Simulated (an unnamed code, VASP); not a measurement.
LiFeN in VASP and in the unnamed code

```
CELL_PARAMETERS angstrom
3.10060 0.00000 0.00000
-1.55030 2.68520 0.00000
0.00000 0.00000 4.14534
ATOMIC_POSITIONS crystal
Fe 0.33149 0.65398 0.50267
N 0.99281 0.00696 0.49526
Li 0.01010 0.01237 0.99761
```

Change from the starting cell: atoms moved at random, drawn with an rms of 0.05 Å.

Alike in both runs: task single point; functional PBE; k mesh 10 × 10 × 7; occupations fermi-dirac, width 0.05 eV; collinear spin, ferromagnetic start.

```csv
,VASP,unnamed code
version,VASP 6.6.1,unnamed code
potentials or method,"VASP PAW PBE potentials, release 64 (Fe, N, Li_sv)",unnamed-code PAW
plane-wave cutoff (eV),520,420
valence electrons in the cell,16,24
```

|  | VASP | unnamed code | unnamed code less VASP |
| --- | --- | --- | --- |
| gap on the k mesh at the Fermi level (eV) | none | none | - |
| rms of the force components (eV/Å) | 0.617 | 0.582 | -0.0355 |
| net moment per atom (μB) | 0.14 | 0.13 | -0.008 |
| size of the moment on the site where the two differ most (μB) | 0.41 | 0.34 | -0.078 |

Site moments also hang on the region over which each program counts them. Atom by atom the forces differ by 0.037 eV/Å (rms over components). A gap of «none» marks a metal or a gap that the smearing closes. The two sets of potentials don't hold the same shells in valence.

Caveats: a cell with one magnetic atom can't hold antiferromagnetic order, which such compounds often take (VASP).

Time and hardware:

- unnamed code: 46 s of wall time on 2 threads of an Arm Neoverse V2, started by `dft run input.yaml --threads 2 --pin off --max-ram 5120MiB --backend cpu --events-out ev --progress --plain --runs-dir out`.

Each time is that of a single run on a shared host, so it is rough. A run may also have computed things that aren't shown. The unnamed code was a development build. These times show the scale of the cost.
